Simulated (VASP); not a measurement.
# ZrOs3 (Pm-3m) in VASP: single point with PBE

Aim: the single point of ZrOs3 with PBE.

All numbers are computed with VASP 6.6.1; they aren't measurements. Logs are shortened: lines on timing, memory, paths and dates and some standing lists are left out, and cuts for length are marked.

### Step 1. The structure

The structure is cubic, space group Pm-3m (No. 221). Conventional cell: a = 3.997 Å, b = 3.997 Å, c = 3.997 Å, α = 90.00°, β = 90.00°, γ = 90.00°. Zr (site symmetry m-3m) has 12 Os at 2.83 Å as nearest neighbours. Os (site symmetry 4/mmm) has 4 Zr at 2.83 Å and 8 Os at 2.83 Å as nearest neighbours.

The cell comes from a database or a generator and needn't be the stable form of this composition.

### Step 2. Single point, PBE

Input file INCAR:

```
PREC = Accurate
ENCUT = 520
EDIFF = 1E-6
ISMEAR = 0
SIGMA = 0.1
LREAL = F
LASPH = T
NELM = 100
ALGO = Normal
ISIF = 2
LWAVE = F
LCHARG = F
GGA = PE
NBANDS = 26
```

Input file KPOINTS:

```
Automatic mesh
0
Gamma
  4 4 4
```

Input file POSCAR:

```
ZrOs3
1.0
    3.9965870000      0.0000000000      0.0000000000
    0.0000000000      3.9965870000      0.0000000000
    0.0000000000      0.0000000000      3.9965870000
Zr Os
1 3
Direct
    0.0000000000      0.0000000000      0.0000000000
    0.5000000000      0.5000000000      0.0000000000
    0.5000000000      0.0000000000      0.5000000000
    0.0000000000      0.5000000000      0.5000000000
```

Potentials or basis: VASP PAW PBE potentials, release 64 (Zr_sv, Os).

The run is started by

```console
$ cat potpaw_PBE.64/Zr_sv/POTCAR potpaw_PBE.64/Os/POTCAR > POTCAR
$ mpirun -np 1 vasp_std > vasp.out
```

OUTCAR:

```text
PREC = Accurate
   ENCUT = 520
   EDIFF = 1E-6
   ISMEAR = 0
   LREAL = F
   LASPH = T
   NELM = 100
   ISIF = 2
   GGA = PE

 ion  position               nearest neighbor table
   1  0.000  0.000  0.000-   2 2.83   3 2.83   4 2.83   3 2.83   4 2.83   2 2.83   4 2.83   4 2.83
                             2 2.83   3 2.83   3 2.83   2 2.83
   2  0.500  0.500  0.000-   1 2.83   3 2.83   4 2.83   3 2.83   4 2.83   1 2.83   3 2.83   3 2.83
                             1 2.83   4 2.83   4 2.83   1 2.83
   3  0.500  0.000  0.500-   1 2.83   2 2.83   4 2.83   1 2.83   2 2.83   2 2.83   4 2.83   2 2.83
                             1 2.83   4 2.83   1 2.83   4 2.83
   4  0.000  0.500  0.500-   1 2.83   2 2.83   3 2.83   1 2.83   2 2.83   1 2.83   3 2.83   1 2.83
                             2 2.83   3 2.83   2 2.83   3 2.83

  LATTYP: Found a simple cubic cell.
 ALAT       =     3.9965870000

  Lattice vectors:

 A1 = (   3.9965870000,   0.0000000000,   0.0000000000)
 A2 = (   0.0000000000,   3.9965870000,   0.0000000000)
 A3 = (   0.0000000000,   0.0000000000,   3.9965870000)

Analysis of symmetry for initial positions (statically):
=====================================================================
 Subroutine PRICEL returns:
 Original cell was already a primitive cell.

 Routine SETGRP: Setting up the symmetry group for a
 simple cubic supercell.

 Subroutine GETGRP returns: Found 48 space group operations
 (whereof 48 operations were pure point group operations)
 out of a pool of 48 trial point group operations.

The static configuration has the point symmetry O_h .

Analysis of symmetry for dynamics (positions and initial velocities):
=====================================================================
 Subroutine PRICEL returns:
 Original cell was already a primitive cell.

 Routine SETGRP: Setting up the symmetry group for a
 simple cubic supercell.

 Subroutine GETGRP returns: Found 48 space group operations
 (whereof 48 operations were pure point group operations)
 out of a pool of 48 trial point group operations.

The dynamic configuration has the point symmetry O_h .

 Subroutine INISYM returns: Found 48 space group operations
 (whereof 48 operations are pure point group operations),
 and found     1 'primitive' translations

----------------------------------------------------------------------------------------

                                     Primitive cell

  volume of cell :      63.8363

  direct lattice vectors                    reciprocal lattice vectors
     3.996587000  0.000000000  0.000000000     0.250213495  0.000000000  0.000000000
     0.000000000  3.996587000  0.000000000     0.000000000  0.250213495  0.000000000
     0.000000000  0.000000000  3.996587000     0.000000000  0.000000000  0.250213495

  length of vectors
     3.996587000  3.996587000  3.996587000     0.250213495  0.250213495  0.250213495

  position of ions in fractional coordinates (direct lattice)
     0.000000000  0.000000000  0.000000000
     0.500000000  0.500000000  0.000000000
     0.500000000  0.000000000  0.500000000
     0.000000000  0.500000000  0.500000000

  ion indices of the primitive-cell ions
   primitive index   ion index
                 1           1
                 2           2
                 3           3
                 4           4

----------------------------------------------------------------------------------------

 KPOINTS: Automatic mesh

Automatic generation of k-mesh.
 Grid dimensions read from file:
 generate k-points for:    4    4    4

 Generating k-lattice:

  Cartesian coordinates                     Fractional coordinates (reciprocal lattice)
     0.062553374  0.000000000  0.000000000     0.250000000  0.000000000  0.000000000
     0.000000000  0.062553374  0.000000000     0.000000000  0.250000000  0.000000000
     0.000000000  0.000000000  0.062553374     0.000000000  0.000000000  0.250000000

  Length of vectors
     0.062553374  0.062553374  0.062553374

  Shift w.r.t. Gamma in fractional coordinates (k-lattice)
     0.000000000  0.000000000  0.000000000

 Subroutine IBZKPT returns following result:
 ===========================================

 Found     10 irreducible k-points:

 Following reciprocal coordinates:
            Coordinates               Weight
  0.000000  0.000000  0.000000      1.000000
  0.250000  0.000000  0.000000      6.000000
  0.500000  0.000000  0.000000      3.000000
  0.250000  0.250000  0.000000     12.000000
  0.500000  0.250000  0.000000     12.000000
  0.500000  0.500000  0.000000      3.000000
  0.250000  0.250000  0.250000      8.000000
  0.500000  0.250000  0.250000     12.000000
  0.500000  0.500000  0.250000      6.000000
  0.500000  0.500000  0.500000      1.000000
   k-points           NKPTS =     10   k-points in BZ     NKDIM =     10   number of bands    NBANDS=     26
   number of dos      NEDOS =    301   number of ions     NIONS =      4
   total plane-waves  NPLWV =  27000
   dimension x,y,z NGX =    30 NGY =   30 NGZ =   30
   dimension x,y,z NGXF=    60 NGYF=   60 NGZF=   60
   ions per type =               1   3
   NGX,Y,Z   is equivalent  to a cutoff of  12.48, 12.48, 12.48 a.u.
   NGXF,Y,Z  is equivalent  to a cutoff of  24.96, 24.96, 24.96 a.u.
 SYSTEM =  unknown system
   PREC   = accura    normal or accurate (medium, high low for compatibility)
   ISTART =      0    job   : 0-new  1-cont  2-samecut
   ICHARG =      2    charge: 1-file 2-atom 10-const
   ISPIN  =      1    spin polarized calculation?
   LNONCOLLINEAR =      F non collinear calculations
   LSORBIT =      F    spin-orbit coupling
   LASPH  =      T    aspherical Exc in radial PAW
   ENCUT  =  520.0 eV  38.22 Ry    6.18 a.u.   7.43  7.43  7.43*2*pi/ulx,y,z
   NELM   =    100;   NELMIN=  2; NELMDL= -5     # of ELM steps
   EDIFF  = 0.1E-05   stopping-criterion for ELM
   LREAL  =      F    real-space projection
   EDIFFG = 0.1E-04   stopping-criterion for IOM
   NSW    =      0    number of steps for IOM
   IBRION =     -1    ionic relax: 0-MD 1-quasi-New 2-CG
   NFREE  =      0    steps in history (QN), initial steepest desc. (CG)
   ISIF   =      2    stress and relaxation
   ISYM   =      2    0-nonsym 1-usesym 2-fastsym
   POTIM  = 0.5000    time-step for ionic-motion
   TEBEG  =    0.0;   TEEND  =   0.0 temperature during run
   PSTRESS=    0.0 pullay stress
   NELECT =      36.0000    total number of electrons
   NUPDOWN=      -1.0000    fix difference up-down
   EMIN   =  10.00;   EMAX   =-10.00  energy-range for DOS
   EFERMI =   0.00;   METHOD = LEGACY
   ISMEAR =     0;   SIGMA  =   0.10  broadening in eV -4-tet -1-fermi 0-gaus
   EFERMI_NEDOS =   21; number of points for ismear=-14 and -15
   IALGO  =     38    algorithm
   IMIX   =      4    mixing-type and parameters
     AMIX     =   0.40;   BMIX     =  1.00
     AMIX_MAG =   1.60;   BMIX_MAG =  1.00
  volume/ion in A,a.u.               =      15.96       107.70
  Fermi-wavevector in a.u.,A,eV,Ry     =   1.352549  2.555947 24.890352  1.829389
  Thomas-Fermi vector in A             =   2.479879
   LORBIT       =      0    0 simple, 1 ext, 2 COOP (PROOUT), +10 PAW based schemes
   GGA     = PE    functional components
   LHFCALC =     F    Hartree Fock is set to
   AEXX    =    0.0000 exact exchange contribution
   IVDW    =     0    specifies the selected vdW correction
   LEPSILON=     F    determine dielectric tensor
   LRPA    =     F    only Hartree local field effects (RPA)
 non-spin polarized calculation
 Gauss-broadening in eV      SIGMA  =   0.10
  energy-cutoff  :      520.00
  volume of cell :       63.84
 maximum number of plane-waves:      1747
 NGX is ok and might be reduce to    30
   NGX = 15   NGY = 15   NGZ = 15

 number of electron      36.0000000 magnetization

 Free energy of the ion-electron system (eV)
  ---------------------------------------------------
  ext. energy  EPLUGINS =         0.00000000
  ---------------------------------------------------
  free energy    TOTEN  =       -42.28781054 eV

  energy without entropy =      -42.25247594  energy(sigma->0) =      -42.27014324

 E-fermi :   8.7606     XC(G=0): -13.1914

 val. band max:        8.7255233890   @ k =   0.2500   0.2500   0.2500
 cond. band min:       8.8059499405   @ k =   0.2500   0.0000   0.0000
 fundamental gap:      0.0804265515
 Fermi energy:         8.7605601166

 k-point     1 :       0.0000    0.0000    0.0000
  band No.  band energies     occupation
      1     -39.0351      2.00000
      2     -17.1528      2.00000
      3     -17.1528      2.00000
      4     -17.1528      2.00000
      5       0.0577      2.00000
      6       3.0549      2.00000
[... 18 lines left out ...]
     25      13.6992      0.00000
     26      15.1597      0.00000

 k-point     2 :       0.2500    0.0000    0.0000
  band No.  band energies     occupation
      1     -39.0315      2.00000
      2     -17.2146      2.00000
      3     -17.1636      2.00000
      4     -17.1636      2.00000
      5       0.9059      2.00000
      6       3.4332      2.00000
[... 18 lines left out ...]
     25      13.1305      0.00000
     26      15.0860      0.00000

 k-point     3 :       0.5000    0.0000    0.0000
  band No.  band energies     occupation
      1     -39.0278      2.00000
      2     -17.2753      2.00000
      3     -17.1743      2.00000
      4     -17.1743      2.00000
      5       2.4491      2.00000
      6       3.4296      2.00000
[... 166 lines left out ...]
 k-point     9 :       0.5000    0.5000    0.2500
  band No.  band energies     occupation
      1     -39.0257      2.00000
      2     -17.2203      2.00000
      3     -17.2203      2.00000
      4     -17.1974      2.00000
      5       3.2450      2.00000
      6       3.2849      2.00000
[... 18 lines left out ...]
     25      12.7484      0.00000
     26      13.0817      0.00000

 k-point    10 :       0.5000    0.5000    0.5000
  band No.  band energies     occupation
      1     -39.0265      2.00000
      2     -17.2015      2.00000
      3     -17.2015      2.00000
      4     -17.2015      2.00000
      5       2.6953      2.00000
      6       2.6953      2.00000
[... 18 lines left out ...]
     25      13.1645      0.00000
     26      13.1645      0.00000

------------------------ aborting loop because EDIFF is reached ----------------------------------------

  FORCE on cell =-STRESS in cart. coord.  units (eV):
  Direction    XX          YY          ZZ          XY          YZ          ZX
  --------------------------------------------------------------------------------------
  -------------------------------------------------------------------------------------
  Total       -0.6074508     -0.6074508     -0.6074508      0.0000000      0.0000000     -0.0000000
  in kB      -15.2459285    -15.2459285    -15.2459285      0.0000000      0.0000000     -0.0000000
  external PRESSURE =     -15.2459285 kB  Pullay stress =       0.0000000 kB

 VOLUME and BASIS-vectors are now :
 -----------------------------------------------------------------------------
  energy-cutoff  :      520.00
  volume of cell :       63.84
      direct lattice vectors                 reciprocal lattice vectors
     3.996587000  0.000000000  0.000000000     0.250213495  0.000000000  0.000000000
     0.000000000  3.996587000  0.000000000     0.000000000  0.250213495  0.000000000
     0.000000000  0.000000000  3.996587000     0.000000000  0.000000000  0.250213495

 POSITION                                       TOTAL-FORCE (eV/Angst)
 -----------------------------------------------------------------------------------
      0.00000      0.00000      0.00000         0.000000      0.000000      0.000000
      1.99829      1.99829      0.00000         0.000000      0.000000      0.000000
      1.99829      0.00000      1.99829         0.000000      0.000000      0.000000
      0.00000      1.99829      1.99829         0.000000      0.000000      0.000000
 -----------------------------------------------------------------------------------
    total drift:                                0.000000      0.000000     -0.000000

  FREE ENERGIE OF THE ION-ELECTRON SYSTEM (eV)
  ---------------------------------------------------
  free  energy   TOTEN  =       -42.2878105419 eV

  energy  without entropy=      -42.2524759402  energy(sigma->0) =      -42.27014324
```

Wall time 34 s (1 thread of Intel Xeon Platinum 8175M at 2.50GHz (Skylake/Cascade Lake), shared host); peak memory 0.17 GiB.

What came out:

* Free energy: -42.2878 eV
* Pressure: -1.5 GPa
* Band gap on the k mesh: none (metal or under the smearing width)

Levels at points of the mesh, in eV from the Fermi level:
| k point | band 14 | band 15 | band 16 | band 17 | band 18 | band 19 | band 20 | band 21 | band 22 | band 23 |
| --- | --- | --- | --- | --- | --- | --- | --- | --- | --- | --- |
| (0.00, 0.00, 0.00) | -1.49 | 0.85 | 0.85 | 2.39 | 2.94 | 2.94 | 2.94 | 3.19 | 3.19 | 3.19 |
| (0.50, 0.00, 0.00) | -2.57 | -1.36 | -1.07 | -0.39 | -0.18 | -0.18 | 1.25 | 2.10 | 2.10 | 2.94 |
| (0.50, 0.50, 0.00) | -2.54 | -2.44 | -1.22 | -0.83 | -0.82 | -0.82 | 0.20 | 0.23 | 2.91 | 2.91 |
| (0.50, 0.50, 0.50) | -1.67 | -0.92 | -0.92 | -0.06 | 1.28 | 1.28 | 1.28 | 2.40 | 2.40 | 2.40 |

Caveat: the k mesh is coarse (spacing up to 0.39 Å⁻¹), so the values aren't converged. The run has no spin-orbit coupling, so splittings on Os are missing.
